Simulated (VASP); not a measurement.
# NaMg14Sn (P-6m2) in VASP: electric field gradients with r2SCAN

Aim: the electric field gradients of NaMg14Sn with r2SCAN.

Program: VASP 6.6.1. These are calculated values, not measurements. Logs are shortened: lines on timing, memory, paths and dates and some standing lists are left out, and cuts for length are marked.

## (1) The cell of the first run

It takes space group P-6m2 (No. 187, hexagonal). Conventional cell: a = 6.369 Å, b = 6.369 Å, c = 10.673 Å, α = 90.00°, β = 90.00°, γ = 120.00°. Within 4.2 Å of Na (site symmetry -6m2) lie 12 Mg at 3.18 to 3.25 Å. Within 4.2 Å of Mg (site symmetry mm2) lie 10 Mg at 3.17 to 3.26 Å and 2 Sn at 3.18 Å. Within 4.2 Å of Mg (site symmetry mm2) lie 10 Mg at 3.16 to 3.24 Å and 2 Na at 3.18 Å. Within 4.2 Å of Mg (site symmetry m) lie 10 Mg at 3.16 to 3.24 Å and 1 Sn at 3.24 Å and 1 Na at 3.25 Å. Within 4.2 Å of Mg (site symmetry 3m) lie 12 Mg at 3.18 to 3.26 Å. Sn (site symmetry -6m2) has 12 Mg at 3.18 to 3.24 Å within 4.2 Å.

## (2) Electric field gradients, r2SCAN

File POSCAR:

```
NaMg14Sn
1.0
    6.3685286131      0.0000000000      0.0000000000
   -3.1842643066      5.5153075637      0.0000000000
    0.0000000000      0.0000000000     10.6733221700
Na Mg Sn
1 14 1
Direct
    0.0000000000      0.0000000000      0.5000000000
    0.9987076600      0.4993538300      0.0000000000
    0.0023291900      0.5011645950      0.5000000000
    0.5006461700      0.0012923400      0.0000000000
    0.4988354050      0.9976708100      0.5000000000
    0.5006461700      0.4993538300      0.0000000000
    0.4988354050      0.5011645950      0.5000000000
    0.1680365200      0.8319634800      0.2495491600
    0.1680365200      0.8319634800      0.7504508400
    0.1680365200      0.3360730400      0.2495491600
    0.1680365200      0.3360730400      0.7504508400
    0.6639269600      0.8319634800      0.2495491600
    0.6639269600      0.8319634800      0.7504508400
    0.6666666667      0.3333333333      0.2522815300
    0.6666666667      0.3333333333      0.7477184700
    0.0000000000      0.0000000000      0.0000000000
```

File INCAR.step1:

```
PREC = Accurate ; ENCUT = 520
ISMEAR = -1 ; SIGMA = 0.05
LREAL = Auto ; LASPH = T
NELM = 100 ; NBANDS = 38
GGA = PE ; ALGO = Normal
EDIFF = 1E-4 ; LWAVE = T
LCHARG = F
```

File INCAR.step2:

```
PREC = Accurate ; ENCUT = 520
EDIFF = 1E-8 ; ISMEAR = -1
SIGMA = 0.05 ; LREAL = Auto
LASPH = T ; NELM = 100
ALGO = Normal ; ISIF = 2
LWAVE = F ; LCHARG = F
METAGGA = R2SCAN ; LMIXTAU = T
LEFG = T ; NBANDS = 38
ISTART = 1
```

File KPOINTS:

```
Automatic mesh
0
Gamma
  6 6 3
```

Potentials or basis: VASP PAW PBE potentials, release 64 (Na_pv, Mg, Sn_d).

Started as:

```bash
$ cat potpaw_PBE.64/Na_pv/POTCAR potpaw_PBE.64/Mg/POTCAR potpaw_PBE.64/Sn_d/POTCAR > POTCAR
$ cp INCAR.step1 INCAR
$ mpirun -np 1 vasp_std > vasp.out
$ cp INCAR.step2 INCAR
$ mpirun -np 1 vasp_std > vasp.out
```

OUTCAR:

```text
PREC = Accurate
   ENCUT = 520
   EDIFF = 1E-8
   ISMEAR = -1
   LREAL = Auto
   LASPH = T
   NELM = 100
   ISIF = 2
   METAGGA = R2SCAN
   ISTART = 1

 ion  position               nearest neighbor table
   1  0.000  0.000  0.500-   7 3.18   7 3.18   5 3.18   5 3.18   3 3.18   3 3.18
   2  0.999  0.499  0.000-   4 3.17   6 3.17  16 3.18  16 3.18   4 3.20   6 3.20   9 3.23   8 3.23
                            11 3.23  10 3.23  15 3.26  14 3.26
   3  0.002  0.501  0.500-   5 3.16   7 3.16   1 3.18   1 3.18   5 3.21   7 3.21  15 3.23  14 3.23
                             9 3.24   8 3.24  11 3.24  10 3.24
   4  0.501  0.001  0.000-   2 3.17   6 3.17  16 3.18  16 3.18   2 3.20   6 3.20   8 3.23   9 3.23
                            12 3.23  13 3.23  14 3.26  15 3.26
   5  0.499  0.998  0.500-   3 3.16   7 3.16   1 3.18   1 3.18   3 3.21   7 3.21  14 3.23  15 3.23
                             8 3.24   9 3.24  12 3.24  13 3.24
   6  0.501  0.499  0.000-   2 3.17   4 3.17  16 3.18  16 3.18   2 3.20   4 3.20  10 3.23  11 3.23
                            12 3.23  13 3.23  14 3.26  15 3.26
   7  0.499  0.501  0.500-   3 3.16   5 3.16   1 3.18   1 3.18   3 3.21   5 3.21  14 3.23  15 3.23
                            10 3.24  11 3.24  12 3.24  13 3.24
   8  0.168  0.832  0.250-  12 3.16  10 3.16  14 3.18  14 3.18  12 3.21  10 3.21   4 3.23   2 3.23
                             5 3.24   3 3.24  16 3.24
   9  0.168  0.832  0.750-  13 3.16  11 3.16  15 3.18  15 3.18  13 3.21  11 3.21   4 3.23   2 3.23
                             5 3.24   3 3.24  16 3.24
  10  0.168  0.336  0.250-  12 3.16   8 3.16  14 3.18  14 3.18  12 3.21   8 3.21   6 3.23   2 3.23
                             7 3.24   3 3.24  16 3.24
  11  0.168  0.336  0.750-  13 3.16   9 3.16  15 3.18  15 3.18  13 3.21   9 3.21   6 3.23   2 3.23
                             7 3.24   3 3.24  16 3.24
  12  0.664  0.832  0.250-  10 3.16   8 3.16  14 3.18  14 3.18  10 3.21   8 3.21   6 3.23   4 3.23
                             7 3.24   5 3.24  16 3.24
  13  0.664  0.832  0.750-  11 3.16   9 3.16  15 3.18  15 3.18  11 3.21   9 3.21   6 3.23   4 3.23
                             7 3.24   5 3.24  16 3.24
  14  0.667  0.333  0.252-  10 3.18  12 3.18   8 3.18   8 3.18  10 3.18  12 3.18   3 3.23   5 3.23
                             7 3.23   2 3.26   4 3.26   6 3.26
  15  0.667  0.333  0.748-  11 3.18  13 3.18   9 3.18   9 3.18  11 3.18  13 3.18   3 3.23   5 3.23
                             7 3.23   2 3.26   4 3.26   6 3.26
  16  0.000  0.000  0.000-   6 3.18   6 3.18   4 3.18   4 3.18   2 3.18   2 3.18  12 3.24  13 3.24
                            10 3.24  11 3.24   8 3.24   9 3.24

  LATTYP: Found a hexagonal cell.
 ALAT       =     6.3685286131
 C/A-ratio  =     1.6759479023

  Lattice vectors:

 A1 = (   6.3685286131,   0.0000000000,   0.0000000000)
 A2 = (  -3.1842643066,   5.5153075637,   0.0000000000)
 A3 = (   0.0000000000,   0.0000000000,  10.6733221700)

[... 752 lines left out ...]
  in kB       -2.3147341     -2.3147341    -21.2435491      0.0000000      0.0000000      0.0000000
  external PRESSURE =      -8.6243391 kB  Pullay stress =       0.0000000 kB

 VOLUME and BASIS-vectors are now :
 -----------------------------------------------------------------------------
  energy-cutoff  :      520.00
  volume of cell :      374.89
      direct lattice vectors                 reciprocal lattice vectors
     6.368528613  0.000000000  0.000000000     0.157022141  0.090656776  0.000000000
    -3.184264307  5.515307564  0.000000000     0.000000000  0.181313551  0.000000000
     0.000000000  0.000000000 10.673322170     0.000000000  0.000000000  0.093691541

 POSITION                                       TOTAL-FORCE (eV/Angst)
 -----------------------------------------------------------------------------------
      0.00000      0.00000      5.33666        -0.000000      0.000000      0.000000
      4.77022      2.75409      0.00000        -0.037054     -0.021393      0.000000
     -1.58101      2.76408      5.33666        -0.012470     -0.007200      0.000000
      3.18426      0.00713      0.00000        -0.000000      0.042786     -0.000000
     -0.00000      5.50246      5.33666        -0.000000      0.014400     -0.000000
      1.59830      2.75409      0.00000         0.037054     -0.021393      0.000000
[... 8 lines left out ...]
      3.18426      1.83844      7.98064        -0.000000      0.000000     -0.013487
      0.00000      0.00000      0.00000        -0.000000      0.000000      0.000000
 -----------------------------------------------------------------------------------
    total drift:                                0.000005     -0.000003     -0.000000

  FREE ENERGIE OF THE ION-ELECTRON SYSTEM (eV)
  ---------------------------------------------------
  free  energy   TOTEN  =       -86.2479944517 eV

  energy  without entropy=      -86.1891560076  energy(sigma->0) =      -86.21857523

 Electric field gradients (V/A^2)
---------------------------------------------------------------------
 ion       V_xx      V_yy      V_zz      V_xy      V_xz      V_yz
---------------------------------------------------------------------
   1      -0.441    -0.438     0.879     0.002     0.000     0.000
   2      -1.015     1.494    -0.478    -2.172     0.000     0.000
   3      -1.631     0.519     1.112    -1.865     0.000    -0.000
   4       2.748    -2.269    -0.478     0.000    -0.000     0.000
   5       1.596    -2.708     1.112    -0.001    -0.000    -0.000
   6      -1.015     1.494    -0.479     2.173    -0.000    -0.000
[... 8 lines left out ...]
  15      -0.893    -0.893     1.786    -0.000    -0.000     0.000
  16     -21.612   -21.616    43.227    -0.003     0.000    -0.000
---------------------------------------------------------------------

 Electric field gradients after diagonalization (V/A^2)
 (convention: |V_zz| > |V_xx| > |V_yy|)
----------------------------------------------------------------------
 ion       V_xx      V_yy      V_zz     asymmetry (V_yy - V_xx)/ V_zz
----------------------------------------------------------------------
   1      -0.442    -0.437     0.879       0.005
   2      -2.269    -0.478     2.748       0.652
   3       1.596     1.112    -2.708       0.179
   4      -2.269    -0.478     2.748       0.652
   5       1.596     1.112    -2.708       0.179
   6      -2.270    -0.479     2.749       0.652
[... 8 lines left out ...]
  15      -0.893    -0.893     1.786       0.000
  16     -21.618   -21.610    43.227       0.000
----------------------------------------------------------------------

           NMR quadrupolar parameters

 Cq : quadrupolar parameter    Cq=e*Q*V_zz/h
 eta: asymmetry parameters     (V_yy - V_xx)/ V_zz
 Q  : nuclear electric quadrupole moment in mb (millibarn)
----------------------------------------------------------------------
 ion       Cq(MHz)       eta       Q (mb)
----------------------------------------------------------------------
   1       0.002       0.005       1.000
   2       0.007       0.652       1.000
   3      -0.007       0.179       1.000
   4       0.007       0.652       1.000
   5      -0.007       0.179       1.000
   6       0.007       0.652       1.000
[... 8 lines left out ...]
  15       0.004       0.000       1.000
  16       0.105       0.000       1.000
----------------------------------------------------------------------
```

Wall time 9.8 min (1 thread of Intel Xeon 6975P-C (Granite Rapids), shared host); peak memory 0.52 GiB.

Results:

- Free energy: -86.2480 eV
- Pressure: -0.9 GPa
- Largest force: 0.143 eV/Å
- Band gap on the k mesh: zero (an odd number of electrons rules out a gap without spin polarisation)
- Largest electric field gradient by atom: Na +0.9; Mg +2.7, -2.7, +3.7, +1.8 (each value once); Sn +43.2 V/Å²

Forces in eV/Å, atoms in the order of the input:
```
Na   0.000  0.000  0.000
Mg  -0.037 -0.021  0.000
Mg  -0.012 -0.007  0.000
Mg   0.000  0.043  0.000
Mg   0.000  0.014  0.000
Mg   0.037 -0.021  0.000
Mg   0.012 -0.007  0.000
Mg   0.010 -0.006 -0.142
Mg   0.010 -0.006  0.142
Mg   0.000  0.011 -0.142
Mg   0.000  0.011  0.142
Mg  -0.010 -0.006 -0.142
Mg  -0.010 -0.006  0.142
Mg   0.000  0.000  0.013
Mg   0.000  0.000 -0.013
Sn   0.000  0.000  0.000
```

Electric field gradients, principal values (V/Å²):
| atom | least | middle | greatest (by size) |
| --- | --- | --- | --- |
| 1 Na | -0.437 | -0.442 | 0.879 |
| 2 Mg | -0.478 | -2.269 | 2.748 |
| 3 Mg | 1.112 | 1.596 | -2.708 |
| 4 Mg | -0.478 | -2.269 | 2.748 |
| 5 Mg | 1.112 | 1.596 | -2.708 |
| 6 Mg | -0.479 | -2.270 | 2.749 |
| 7 Mg | 1.111 | 1.598 | -2.709 |
| 8 Mg | -0.572 | -3.094 | 3.665 |
| 9 Mg | -0.572 | -3.094 | 3.665 |
| 10 Mg | -0.572 | -3.094 | 3.665 |
| 11 Mg | -0.572 | -3.094 | 3.665 |
| 12 Mg | -0.572 | -3.094 | 3.665 |
| 13 Mg | -0.572 | -3.094 | 3.665 |
| 14 Mg | -0.893 | -0.893 | 1.786 |
| 15 Mg | -0.893 | -0.893 | 1.786 |
| 16 Sn | -21.610 | -21.618 | 43.227 |

Caveat: without QUAD_EFG the Cq values of the log hold for a quadrupole moment of 1 mb, not for the nuclei; the PAW data sets were made with another functional, which shifts forces and pressure a little; spin-orbit coupling is left out, which moves the levels of the heavy elements.
